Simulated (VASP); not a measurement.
# CuSn in VASP: further runs

The runs below take CuSn through single point, with PBEsol.

Everything below comes from runs of VASP 6.6.1. Logs are shortened: lines on timing, memory, paths and dates and some standing lists are left out, and cuts for length are marked.

## 1. The cell of the first run

The structure is hexagonal, space group P6_3/mmc (No. 194). The conventional cell has a = 4.104 Å, b = 4.104 Å, c = 4.982 Å, α = 90.00°, β = 90.00°, γ = 120.00°. Within 3.5 Å of Sn (site symmetry -6m2) lie 6 Cu at 2.68 Å and 6 Sn at 3.44 Å. Cu (site symmetry -3m) has 2 Cu at 2.49 Å and 6 Sn at 2.68 Å within 3.3 Å.

## 2. Single point, PBEsol (18.17 Å³/atom)

The input, INCAR:

```
SYSTEM = CuSn
PREC     = Accurate       ! precision mode
ENCUT    = 600            ! plane-wave cutoff, eV
EDIFF    = 1E-6           ! SCF threshold, eV
ISMEAR   = -1             ! smearing method
SIGMA    = 0.05           ! smearing width, eV
LREAL    = .FALSE.        ! projectors in reciprocal space
LASPH    = .TRUE.         ! aspherical terms in the spheres
NELM     = 120            ! most SCF steps
ALGO     = Normal         ! electronic algorithm
ISIF     = 2              ! what is computed and relaxed
LWAVE    = .FALSE.        ! write WAVECAR
LCHARG   = .FALSE.        ! write CHGCAR
GGA      = PS             ! functional
NBANDS   = 33             ! bands
GGA_COMPAT= .FALSE.
```

The input, KPOINTS:

```
regular mesh
0
G
  7 7 5
  0 0 0
```

The input, POSCAR:

```
CuSn
1.0
    4.1044657955      0.0000000000      0.0000000000
   -2.0522328978      3.5545716479      0.0000000000
    0.0000000000      0.0000000000      4.9821749489
Sn Cu
2 2
Direct
    0.6666666667      0.3333333333      0.7500000000
    0.3333333333      0.6666666667      0.2500000000
    0.0000000000      0.0000000000      0.5000000000
    0.0000000000      0.0000000000      0.0000000000
```

Potentials or basis: VASP PAW PBE potentials, release 64 (Sn_d, Cu).

Launch:

```sh
$ cat potpaw_PBE.64/Sn_d/POTCAR potpaw_PBE.64/Cu/POTCAR > POTCAR
$ mpirun -np 1 vasp_std > vasp.out
```

OUTCAR:

```text
SYSTEM = CuSn
   PREC = Accurate
   ENCUT = 600
   EDIFF = 1E-6
   ISMEAR = -1
   LREAL = .FALSE.
   LASPH = .TRUE.
   NELM = 120
   ISIF = 2
   GGA = PS

 ion  position               nearest neighbor table
   1  0.667  0.333  0.750-   3 2.68   4 2.68   3 2.68   4 2.68   3 2.68   4 2.68   2 3.44   2 3.44
                             2 3.44   2 3.44   2 3.44   2 3.44
   2  0.333  0.667  0.250-   3 2.68   4 2.68   3 2.68   4 2.68   3 2.68   4 2.68   1 3.44   1 3.44
                             1 3.44   1 3.44   1 3.44   1 3.44
   3  0.000  0.000  0.500-   4 2.49   4 2.49   1 2.68   2 2.68   1 2.68   2 2.68   1 2.68   2 2.68

   4  0.000  0.000  0.000-   3 2.49   3 2.49   1 2.68   2 2.68   1 2.68   2 2.68   1 2.68   2 2.68

  LATTYP: Found a hexagonal cell.
 ALAT       =     4.1044657955
 C/A-ratio  =     1.2138424821

  Lattice vectors:

 A1 = (   4.1044657955,   0.0000000000,   0.0000000000)
 A2 = (  -2.0522328978,   3.5545716479,   0.0000000000)
 A3 = (   0.0000000000,   0.0000000000,   4.9821749489)

Analysis of symmetry for initial positions (statically):
=====================================================================
 Subroutine PRICEL returns:
 Original cell was already a primitive cell.

 Routine SETGRP: Setting up the symmetry group for a
 hexagonal supercell.

 Subroutine GETGRP returns: Found 24 space group operations
 (whereof 12 operations were pure point group operations)
 out of a pool of 24 trial point group operations.

The static configuration has the point symmetry D_3d.
 The point group associated with its full space group is D_6h.

Analysis of symmetry for dynamics (positions and initial velocities):
=====================================================================
 Subroutine PRICEL returns:
 Original cell was already a primitive cell.

 Routine SETGRP: Setting up the symmetry group for a
 hexagonal supercell.

 Subroutine GETGRP returns: Found 24 space group operations
 (whereof 12 operations were pure point group operations)
 out of a pool of 24 trial point group operations.

The dynamic configuration has the point symmetry D_3d.
 The point group associated with its full space group is D_6h.

 Subroutine INISYM returns: Found 24 space group operations
 (whereof 12 operations are pure point group operations),
 and found     1 'primitive' translations

----------------------------------------------------------------------------------------

                                     Primitive cell

  volume of cell :      72.6880

  direct lattice vectors                    reciprocal lattice vectors
     4.104465796  0.000000000  0.000000000     0.243637065  0.140663925  0.000000000
    -2.052232898  3.554571648  0.000000000     0.000000000  0.281327850  0.000000000
     0.000000000  0.000000000  4.982174949     0.000000000  0.000000000  0.200715553

  length of vectors
     4.104465796  4.104465796  4.982174949     0.281327850  0.281327850  0.200715553

  position of ions in fractional coordinates (direct lattice)
     0.666666667  0.333333333  0.750000000
     0.333333333  0.666666667  0.250000000
     0.000000000  0.000000000  0.500000000
     0.000000000  0.000000000  0.000000000

  ion indices of the primitive-cell ions
   primitive index   ion index
                 1           1
                 2           2
                 3           3
                 4           4

----------------------------------------------------------------------------------------

 KPOINTS: regular mesh

Automatic generation of k-mesh.
 Grid dimensions read from file:
 generate k-points for:    7    7    5

 Generating k-lattice:

  Cartesian coordinates                     Fractional coordinates (reciprocal lattice)
     0.034805295  0.020094846  0.000000000     0.142857143 -0.000000000  0.000000000
     0.000000000  0.040189693  0.000000000     0.000000000  0.142857143  0.000000000
     0.000000000  0.000000000  0.040143111     0.000000000  0.000000000  0.200000000

  Length of vectors
     0.040189693  0.040189693  0.040143111

  Shift w.r.t. Gamma in fractional coordinates (k-lattice)
     0.000000000  0.000000000  0.000000000

 Subroutine IBZKPT returns following result:
 ===========================================

 Found     24 irreducible k-points:

 Following reciprocal coordinates:
            Coordinates               Weight
  0.000000  0.000000  0.000000      1.000000
  0.142857 -0.000000  0.000000      6.000000
  0.285714  0.000000  0.000000      6.000000
  0.428571  0.000000  0.000000      6.000000
  0.142857  0.142857  0.000000      6.000000
  0.285714  0.142857  0.000000     12.000000
[... 16 lines left out ...]
  0.428571  0.142857  0.400000     12.000000
  0.285714  0.285714  0.400000     12.000000
   k-points           NKPTS =     24   k-points in BZ     NKDIM =     24   number of bands    NBANDS=     33
   number of dos      NEDOS =    301   number of ions     NIONS =      4
   total plane-waves  NPLWV =  51840
   dimension x,y,z NGX =    36 NGY =   36 NGZ =   40
   dimension x,y,z NGXF=    72 NGYF=   72 NGZF=   80
   ions per type =               2   2
   NGX,Y,Z   is equivalent  to a cutoff of  14.58, 14.58, 13.35 a.u.
   NGXF,Y,Z  is equivalent  to a cutoff of  29.16, 29.16, 26.69 a.u.
 SYSTEM =  CuSn
   PREC   = accura    normal or accurate (medium, high low for compatibility)
   ISTART =      0    job   : 0-new  1-cont  2-samecut
   ICHARG =      2    charge: 1-file 2-atom 10-const
   ISPIN  =      1    spin polarized calculation?
   LNONCOLLINEAR =      F non collinear calculations
   LSORBIT =      F    spin-orbit coupling
   LASPH  =      T    aspherical Exc in radial PAW
   ENCUT  =  600.0 eV  44.10 Ry    6.64 a.u.   8.20  8.20  9.95*2*pi/ulx,y,z
   NELM   =    120;   NELMIN=  2; NELMDL= -5     # of ELM steps
   EDIFF  = 0.1E-05   stopping-criterion for ELM
   LREAL  =      F    real-space projection
   EDIFFG = 0.1E-04   stopping-criterion for IOM
   NSW    =      0    number of steps for IOM
   IBRION =     -1    ionic relax: 0-MD 1-quasi-New 2-CG
   NFREE  =      0    steps in history (QN), initial steepest desc. (CG)
   ISIF   =      2    stress and relaxation
   ISYM   =      2    0-nonsym 1-usesym 2-fastsym
   POTIM  = 0.5000    time-step for ionic-motion
   TEBEG  =    0.0;   TEEND  =   0.0 temperature during run
   PSTRESS=    0.0 pullay stress
   NELECT =      50.0000    total number of electrons
   NUPDOWN=      -1.0000    fix difference up-down
   EMIN   =  10.00;   EMAX   =-10.00  energy-range for DOS
   EFERMI =   0.00;   METHOD = LEGACY
   ISMEAR =    -1;   SIGMA  =   0.05  broadening in eV -4-tet -1-fermi 0-gaus
   EFERMI_NEDOS =   21; number of points for ismear=-14 and -15
   IALGO  =     38    algorithm
   IMIX   =      4    mixing-type and parameters
     AMIX     =   0.40;   BMIX     =  1.00
     AMIX_MAG =   1.60;   BMIX_MAG =  1.00
  volume/ion in A,a.u.               =      18.17       122.63
  Fermi-wavevector in a.u.,A,eV,Ry     =   1.445142  2.730922 28.414890  2.088436
  Thomas-Fermi vector in A             =   2.563357
   LORBIT       =      0    0 simple, 1 ext, 2 COOP (PROOUT), +10 PAW based schemes
   GGA     = PS    functional components
   LHFCALC =     F    Hartree Fock is set to
   AEXX    =    0.0000 exact exchange contribution
   IVDW    =     0    specifies the selected vdW correction
   LEPSILON=     F    determine dielectric tensor
   LRPA    =     F    only Hartree local field effects (RPA)
 non-spin polarized calculation
  energy-cutoff  :      600.00
  volume of cell :       72.69
 maximum number of plane-waves:      2450
 NGX is ok and might be reduce to    36
   NGX = 17   NGY = 17   NGZ = 19

 number of electron      50.0000034 magnetization

 Free energy of the ion-electron system (eV)
  ---------------------------------------------------
  ext. energy  EPLUGINS =         0.00000000
  ---------------------------------------------------
  free energy    TOTEN  =       -17.34986146 eV

  energy without entropy =      -17.33993293  energy(sigma->0) =      -17.34489720

 E-fermi :   8.5563     XC(G=0): -11.5552

 val. band max:        8.5019444405   @ k =   0.2857   0.0000   0.2000
 cond. band min:       8.5848448281   @ k =   0.4286   0.1429   0.0000
 fundamental gap:      0.0829003876
 Fermi energy:         8.5562797253

 k-point     1 :       0.0000    0.0000    0.0000
  band No.  band energies     occupation
      1     -12.7705      2.00000
      2     -12.7705      2.00000
      3     -12.7375      2.00000
      4     -12.6964      2.00000
      5     -12.6964      2.00000
      6     -12.6899      2.00000
[... 25 lines left out ...]
     32      16.0257      0.00000
     33      16.2418      0.00000

 k-point     2 :       0.1429   -0.0000    0.0000
  band No.  band energies     occupation
      1     -12.7744      2.00000
      2     -12.7680      2.00000
      3     -12.7376      2.00000
      4     -12.7070      2.00000
      5     -12.6943      2.00000
      6     -12.6835      2.00000
[... 25 lines left out ...]
     32      15.3698      0.00000
     33      15.7051      0.00000

 k-point     3 :       0.2857    0.0000    0.0000
  band No.  band energies     occupation
      1     -12.7824      2.00000
      2     -12.7652      2.00000
      3     -12.7446      2.00000
      4     -12.7098      2.00000
      5     -12.6866      2.00000
      6     -12.6729      2.00000
[... 25 lines left out ...]
     32      14.9898      0.00000
     33      16.3429      0.00000

 k-point     4 :       0.4286    0.0000    0.0000
  band No.  band energies     occupation
      1     -12.7882      2.00000
      2     -12.7668      2.00000
      3     -12.7541      2.00000
      4     -12.7026      2.00000
      5     -12.6796      2.00000
      6     -12.6759      2.00000
[... 673 lines left out ...]
     32      17.0075      0.00000
     33      17.6528      0.00000

 k-point    23 :       0.4286    0.1429    0.4000
  band No.  band energies     occupation
      1     -12.7528      2.00000
      2     -12.7441      2.00000
      3     -12.7367      2.00000
      4     -12.7080      2.00000
      5     -12.7026      2.00000
      6     -12.6843      2.00000
[... 25 lines left out ...]
     32      18.4060      0.00000
     33      18.5416      0.00000

 k-point    24 :       0.2857    0.2857    0.4000
  band No.  band energies     occupation
      1     -12.7508      2.00000
      2     -12.7435      2.00000
      3     -12.7394      2.00000
      4     -12.6995      2.00000
      5     -12.6941      2.00000
      6     -12.6814      2.00000
[... 25 lines left out ...]
     32      16.6201      0.00000
     33      16.8112      0.00000

------------------------ aborting loop because EDIFF is reached ----------------------------------------

  FORCE on cell =-STRESS in cart. coord.  units (eV):
  Direction    XX          YY          ZZ          XY          YZ          ZX
  --------------------------------------------------------------------------------------
  -------------------------------------------------------------------------------------
  Total        0.2621794      0.2621794      0.7895111     -0.0000000      0.0000000     -0.0000000
  in kB        5.7789143      5.7789143     17.4022719     -0.0000000      0.0000000     -0.0000000
  external PRESSURE =       9.6533669 kB  Pullay stress =       0.0000000 kB

 VOLUME and BASIS-vectors are now :
 -----------------------------------------------------------------------------
  energy-cutoff  :      600.00
  volume of cell :       72.69
      direct lattice vectors                 reciprocal lattice vectors
     4.104465796  0.000000000  0.000000000     0.243637065  0.140663925  0.000000000
    -2.052232898  3.554571648  0.000000000     0.000000000  0.281327850  0.000000000
     0.000000000  0.000000000  4.982174949     0.000000000  0.000000000  0.200715553

 POSITION                                       TOTAL-FORCE (eV/Angst)
 -----------------------------------------------------------------------------------
      2.05223      1.18486      3.73663        -0.000000      0.000000      0.000000
     -0.00000      2.36971      1.24554         0.000000     -0.000000      0.000000
      0.00000      0.00000      2.49109        -0.000000      0.000000      0.000000
      0.00000      0.00000      0.00000        -0.000000      0.000000      0.000000
 -----------------------------------------------------------------------------------
    total drift:                               -0.000000      0.000000     -0.000000

  FREE ENERGIE OF THE ION-ELECTRON SYSTEM (eV)
  ---------------------------------------------------
  free  energy   TOTEN  =       -17.3498614600 eV

  energy  without entropy=      -17.3399329336  energy(sigma->0) =      -17.34489720
```

Wall time 76 s (1 thread of Intel Xeon 8259CL, shared host); peak memory 0.25 GiB.

What came out:

```
Free energy            : -17.3499 eV
Pressure               : 1.0 GPa
Band gap on the k mesh : zero (bands 25 and 26 overlap by 3.97 eV)
```

Stress tensor (GPa, compression positive):
```
0.58 0.00 0.00
0.00 0.58 0.00
0.00 0.00 1.74
```

Caveat: the PAW data sets were made with another functional, which shifts forces and pressure a little; spin-orbit coupling is left out, which moves the levels of the heavy elements.

[end of part 1 of 2]

The gap in the log of VASP goes by the Fermi energy; the results here count the filled bands.